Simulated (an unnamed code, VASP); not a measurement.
## NdN: VASP beside the unnamed code

One calculation is typed for both programs; each brings its own data sets and cutoff. How far apart do they land? The cell is taken from a series of VASP runs on this material, whose earlier steps may have relaxed, scaled or displaced it; both programs get it as it stands.

Method: plane waves, with VASP 6.6.1 beside it; band structure at PBE, band structure at r2SCAN and band structure at LDA, in the unnamed code.

In doubt: a part-filled 4f shell, where there is one, can sit in one of many states, so energies may not be the lowest and differences between runs may mislead; derivatives with an open 4f shell can jump between states, which bears on forces and vibrations.

## (1) Starting point

Symmetry: Fm-3m, No. 225, cubic system. Conventional cell: a = 5.132 Å, b = 5.132 Å, c = 5.132 Å, α = 90.00°, β = 90.00°, γ = 90.00°. Nearest to Nd lie 6 N at 2.57 Å. N has 6 Nd at 2.57 Å nearest. Farther neighbours and most contacts between anions are not listed.

## (2) VASP: band structure, PBE

With cell and atoms fixed, the geometry can't cause a difference; cores, projectors, grids and the points listed under the comparison can.

Lines of VASP's logs that name or quote its potential files are left out.

INCAR reads:

```
SYSTEM = NdN
PREC = Accurate
ENCUT = 460
EDIFF = 1E-06
NELM = 100
ISMEAR = 0
SIGMA = 0.03
LREAL = .FALSE.
ALGO = Normal
GGA = PE
NBANDS = 22
ISPIN = 2
MAGMOM = 3 0
LMAXMIX = 6
LORBIT = 11
LWAVE = .FALSE.
LCHARG = .FALSE.
KPAR = 4
```

POSCAR reads:

```
NdN
1.0
    0.0000000000      2.5660000000      2.5660000000
    2.5660000000      0.0000000000      2.5660000000
    2.5660000000      2.5660000000      0.0000000000
Nd N
1 1
Direct
    0.5000000000      0.5000000000      0.5000000000
    0.0000000000      0.0000000000      0.0000000000
```

KPOINTS reads:

```
Automatic mesh
0
Gamma
8 8 8
0 0 0
```

KPOINTS_OPT reads:

```
Line mode
10
Line-mode
Reciprocal
  0.00000000   0.00000000   0.00000000 GAMMA
  0.50000000   0.00000000   0.50000000 X

  0.50000000   0.00000000   0.50000000 X
  0.50000000   0.25000000   0.75000000 W

  0.50000000   0.25000000   0.75000000 W
  0.37500000   0.37500000   0.75000000 K

  0.37500000   0.37500000   0.75000000 K
  0.00000000   0.00000000   0.00000000 GAMMA

  0.00000000   0.00000000   0.00000000 GAMMA
  0.50000000   0.50000000   0.50000000 L

  0.50000000   0.50000000   0.50000000 L
  0.62500000   0.25000000   0.62500000 U

  0.62500000   0.25000000   0.62500000 U
  0.50000000   0.25000000   0.75000000 W

  0.50000000   0.25000000   0.75000000 W
  0.50000000   0.50000000   0.50000000 L

  0.50000000   0.50000000   0.50000000 L
  0.37500000   0.37500000   0.75000000 K

  0.62500000   0.25000000   0.62500000 U
  0.50000000   0.00000000   0.50000000 X
```

PAW data sets: Nd and N (PBE family, release 64).

Run with:

```
> mpirun -np 4 vasp_std
```

Numbers of over 12 decimals in the logs are rounded to 6 here.

The log of the run:

```text
[banner, memory and clock lines left out]
running    4 mpi-ranks, on    1 nodes
 distrk:  each k-point on    1 cores,    4 groups
 distr:  one band on    1 cores,    1 groups

 POSCAR found type information on POSCAR NdN
 POSCAR found :  2 types and       2 ions
 LDA part: xc-table for (Slater+PW92), standard interpolation
 POSCAR, INCAR and KPOINTS ok, starting setup
 FFT: planning ... GRIDC
 FFT: planning ... GRID_SOFT
 FFT: planning ... GRID
 WAVECAR not read
 entering main loop
       N       E                     dE             d eps       ncg     rms          rms(c)
DAV:   1     0.961255417949E+02    0.96126E+02   -0.69608E+03  3584   0.205E+03
DAV:   2    -0.126347802374E+02   -0.10876E+03   -0.96433E+02  4050   0.294E+02
DAV:   3    -0.222532870944E+02   -0.96185E+01   -0.94276E+01  4176   0.101E+02
DAV:   4    -0.226652656016E+02   -0.41198E+00   -0.40856E+00  4168   0.109E+01
DAV:   5    -0.227520810202E+02   -0.86815E-01   -0.86725E-01  3808   0.281E+00    0.366E+01
DAV:   6    -0.576914295897E+02   -0.34939E+02   -0.17961E+02  3792   0.159E+02    0.861E+01
DAV:   7    -0.172028091623E+02    0.40489E+02   -0.12740E+02  3308   0.122E+02    0.457E+01
DAV:   8    -0.179436398819E+02   -0.74083E+00   -0.35673E+00  4432   0.163E+01    0.418E+01
DAV:   9    -0.189140992648E+02   -0.97046E+00   -0.11048E+00  4028   0.133E+01    0.772E+01
DAV:  10    -0.169824000567E+02    0.19317E+01   -0.10440E+01  4054   0.348E+01    0.420E+01
DAV:  11    -0.173099594522E+02   -0.32756E+00   -0.81670E-01  3704   0.878E+00    0.915E+00
DAV:  12    -0.172793134803E+02    0.30646E-01   -0.15008E-01  3920   0.626E+00    0.401E+00
DAV:  13    -0.172767211411E+02    0.25923E-02   -0.23861E-02  4434   0.184E+00    0.328E+00
DAV:  14    -0.172694137111E+02    0.73074E-02   -0.15755E-02  4228   0.195E+00    0.497E+00
[...]
DAV:  19    -0.172740599325E+02   -0.20403E-02   -0.66916E-04  3374   0.259E-01    0.203E-01
DAV:  20    -0.172740089365E+02    0.50996E-04   -0.10090E-03  3692   0.322E-01    0.434E-01
DAV:  21    -0.172743036706E+02   -0.29473E-03   -0.75726E-05  3384   0.122E-01    0.205E-01
DAV:  22    -0.172743086943E+02   -0.50238E-05   -0.89203E-06  4320   0.344E-02    0.180E-01
DAV:  23    -0.172742986655E+02    0.10029E-04   -0.48580E-05  3714   0.110E-01    0.833E-02
DAV:  24    -0.172743111402E+02   -0.12475E-04   -0.44670E-06  3894   0.244E-02    0.151E-02
DAV:  25    -0.172743136125E+02   -0.24723E-05   -0.36119E-07  1436   0.124E-02    0.415E-02
DAV:  26    -0.172743135326E+02    0.79878E-07   -0.10841E-07  1372   0.103E-02
   1 F= -.17274314E+02 E0= -.17271516E+02  d E =-.559508E-02  mag=     3.0000
 Start KPOINTS_OPT (optional k-point list driver)
k-point batch [1-29\100]
       N       E                     dE             ncg
DAV:   1    -0.125501480490E+03   -0.17374E+05     3604
DAV:   2    -0.286114349972E+04   -0.27356E+04     4076
DAV:   3    -0.311739229773E+04   -0.25625E+03     4152
DAV:   4    -0.312796768210E+04   -0.10575E+02     4022
DAV:   5    -0.313150988458E+04   -0.35422E+01     3828
DAV:   6    -0.313158244081E+04   -0.72556E-01     3910
DAV:   7    -0.313158648422E+04   -0.40434E-02     3570
DAV:   8    -0.313158663666E+04   -0.15244E-03     2966
DAV:   9    -0.313158666134E+04   -0.24677E-04     3180
DAV:  10    -0.313158666249E+04   -0.11565E-05     2218
DAV:  11    -0.313158666256E+04   -0.71329E-07     1942
[...]
k-point batch [88-100\100]
       N       E                     dE             ncg
DAV:   1     0.102178717021E+05   -0.90347E+04     1630
DAV:   2     0.904304609956E+04   -0.11748E+04     1836
DAV:   3     0.893030529916E+04   -0.11274E+03     1928
DAV:   4     0.892595028566E+04   -0.43550E+01     1764
DAV:   5     0.892442448976E+04   -0.15258E+01     1832
DAV:   6     0.892439864224E+04   -0.25848E-01     1654
DAV:   7     0.892439688819E+04   -0.17541E-02     1682
DAV:   8     0.892439683097E+04   -0.57217E-04     1252
DAV:   9     0.892439681977E+04   -0.11197E-04     1472
DAV:  10     0.892439681950E+04   -0.27496E-06     1034
```

Parts of OUTCAR (step 2):

```text
ion  position               nearest neighbor table
   1  0.500  0.500  0.500-   2 2.57   2 2.57   2 2.57   2 2.57   2 2.57   2 2.57
   2  0.000  0.000  0.000-   1 2.57   1 2.57   1 2.57   1 2.57   1 2.57   1 2.57

  LATTYP: Found a face centered cubic cell.
 ALAT       =     5.1320000000

 Subroutine GETGRP returns: Found 48 space group operations
 (whereof 48 operations were pure point group operations)

The static configuration has the point symmetry O_h .

 Found     29 irreducible k-points:

   k-points           NKPTS =     29   k-points in BZ     NKDIM =     29   number of bands    NBANDS=     22

   dimension x,y,z NGX =    28 NGY =   28 NGZ =   28
   dimension x,y,z NGXF=    56 NGYF=   56 NGZF=   56

   ENCUT  =  460.0 eV  33.81 Ry    5.81 a.u.   6.35  6.35  6.35*2*pi/ulx,y,z

   NELECT =      19.0000    total number of electrons

 k-points in reciprocal lattice and weights: Automatic mesh
   0.00000000  0.00000000  0.00000000       0.002
   0.12500000  0.00000000  0.00000000       0.016
   0.25000000  0.00000000  0.00000000       0.016
   0.37500000  0.00000000  0.00000000       0.016
   0.50000000  0.00000000  0.00000000       0.008
   0.12500000  0.12500000  0.00000000       0.012
   0.25000000  0.12500000  0.00000000       0.047
   0.37500000  0.12500000  0.00000000       0.047
   0.50000000  0.12500000  0.00000000       0.047
[...]
-0.37500000  0.50000000  0.12500000       0.023
  -0.25000000  0.50000000  0.25000000       0.012

 average (electrostatic) potential at core
       1 -55.8478       2 -62.0061

 E-fermi :   5.4581

 spin component 1
 k-point     1 :       0.0000    0.0000    0.0000
  band No.  band energies     occupation
    ...
      8       4.0310      1.00000
      9       5.4249      0.94136
     10       5.4249      0.94136
     11       5.4249      0.94132
     12       5.4529      0.59672
     13       6.9689      0.00000
     14       6.9689      0.00000
     15       6.9689      0.00000
     16       7.8229      0.00000
     17       7.8229      0.00000
    ...

 k-point     2 :       0.1250    0.0000    0.0000
  band No.  band energies     occupation
    ...
      8       3.8680      1.00000
      9       5.3621      1.00000
     10       5.3621      1.00000
     11       5.4266      0.93165
     12       5.4367      0.84419
     13       6.3782      0.00000
     14       6.5164      0.00000
     15       6.5164      0.00000
     16       8.2011      0.00000
     17       8.2823      0.00000
    ...

 k-point     3 :       0.2500    0.0000    0.0000
  band No.  band energies     occupation
    ...
      8       3.4539      1.00000
      9       5.2533      1.00000
     10       5.2533      1.00000
     11       5.4301      0.90662
     12       5.4380      0.82851
     13       5.9738      0.00000
     14       6.0122      0.00000
     15       6.0122      0.00000
     16       8.8124      0.00000
     17       9.3206      0.00000
    ...

 k-point     4 :       0.3750    0.0000    0.0000
  band No.  band energies     occupation
    ...
      7       3.0455      1.00000
      8       3.0455      1.00000
      9       5.1774      1.00000
     10       5.1774      1.00000
     11       5.4335      0.87764
     12       5.4974      0.03201
     13       5.7774      0.00000
     14       5.7774      0.00000
     15       5.8701      0.00000
     16       9.6430      0.00000
    ...

 k-point     5 :       0.5000    0.0000    0.0000
  band No.  band energies     occupation
    ...
      7       2.8834      1.00000
      8       2.8834      1.00000
      9       5.1518      1.00000
     10       5.1518      1.00000
     11       5.4350      0.86216
     12       5.5297      0.00037
     13       5.7149      0.00000
     14       5.7149      0.00000
     15       5.8619      0.00000
     16      10.1977      0.00000
    ...

 k-point     6 :       0.1250    0.1250    0.0000
  band No.  band energies     occupation
    ...
      8       4.0172      1.00000
      9       5.3712      0.99998
     10       5.3712      0.99998
     11       5.3801      0.99988
     12       5.4233      0.94952
     13       6.2238      0.00000
     14       6.6500      0.00000
     15       6.6500      0.00000
     16       7.3291      0.00000
     17       8.8846      0.00000
    ...

  Total       -1.1359246     -1.1359246     -1.1359246      0.0000000      0.0000000     -0.0000000
  in kB      -53.8592291    -53.8592291    -53.8592291      0.0000000      0.0000000     -0.0000000
  external PRESSURE =     -53.8592291 kB  Pullay stress =       0.0000000 kB

  energy-cutoff  :      460.00
  volume of cell :       33.79
      direct lattice vectors                 reciprocal lattice vectors
     0.000000000  2.566000000  2.566000000    -0.194855807  0.194855807  0.194855807
     2.566000000  0.000000000  2.566000000     0.194855807 -0.194855807  0.194855807
     2.566000000  2.566000000  0.000000000     0.194855807  0.194855807 -0.194855807

 POSITION                                       TOTAL-FORCE (eV/Angst)
 -----------------------------------------------------------------------------------
      2.56600      2.56600      2.56600         0.000000      0.000000     -0.000000
      0.00000      0.00000      0.00000        -0.000000     -0.000000      0.000000
 -----------------------------------------------------------------------------------
    total drift:                                0.000000      0.000000      0.000000

  FREE ENERGIE OF THE ION-ELECTRON SYSTEM (eV)
  ---------------------------------------------------
  free  energy   TOTEN  =       -17.2743135326 eV

  energy  without entropy=      -17.2687184492  energy(sigma->0) =      -17.27151599

 total charge
# of ion       s       p       d       f       tot
--------------------------------------------------
    1        1.982   5.420   0.544   3.092  11.039
    2        1.265   2.327   0.000   0.000   3.592
--------------------------------------------------
tot          3.248   7.747   0.544   3.092  14.631

 magnetization (x)
# of ion       s       p       d       f       tot
--------------------------------------------------
    1       -0.013  -0.114   0.086   2.893   2.852
    2       -0.010  -0.170   0.000   0.000  -0.180
--------------------------------------------------
tot         -0.023  -0.284   0.086   2.893   2.672

[... 6 further parts left out ...]
```

Without U or exact exchange, f electrons of an open shell come out too delocalised.

[end of part 1 of 3]

[Lines on the potential files, build, host, timing and source positions are cut from VASP's logs without a mark.]

[Logs are printed without paths, hosts, clocks, repeated set-up lines and the standing remarks that a program may print on its own settings, such as how far it seeks lower states.]

[Hosts, paths, dates, database ids (printed as entryN), source tags and the programs' standing remarks are cut or masked in the printed files.]
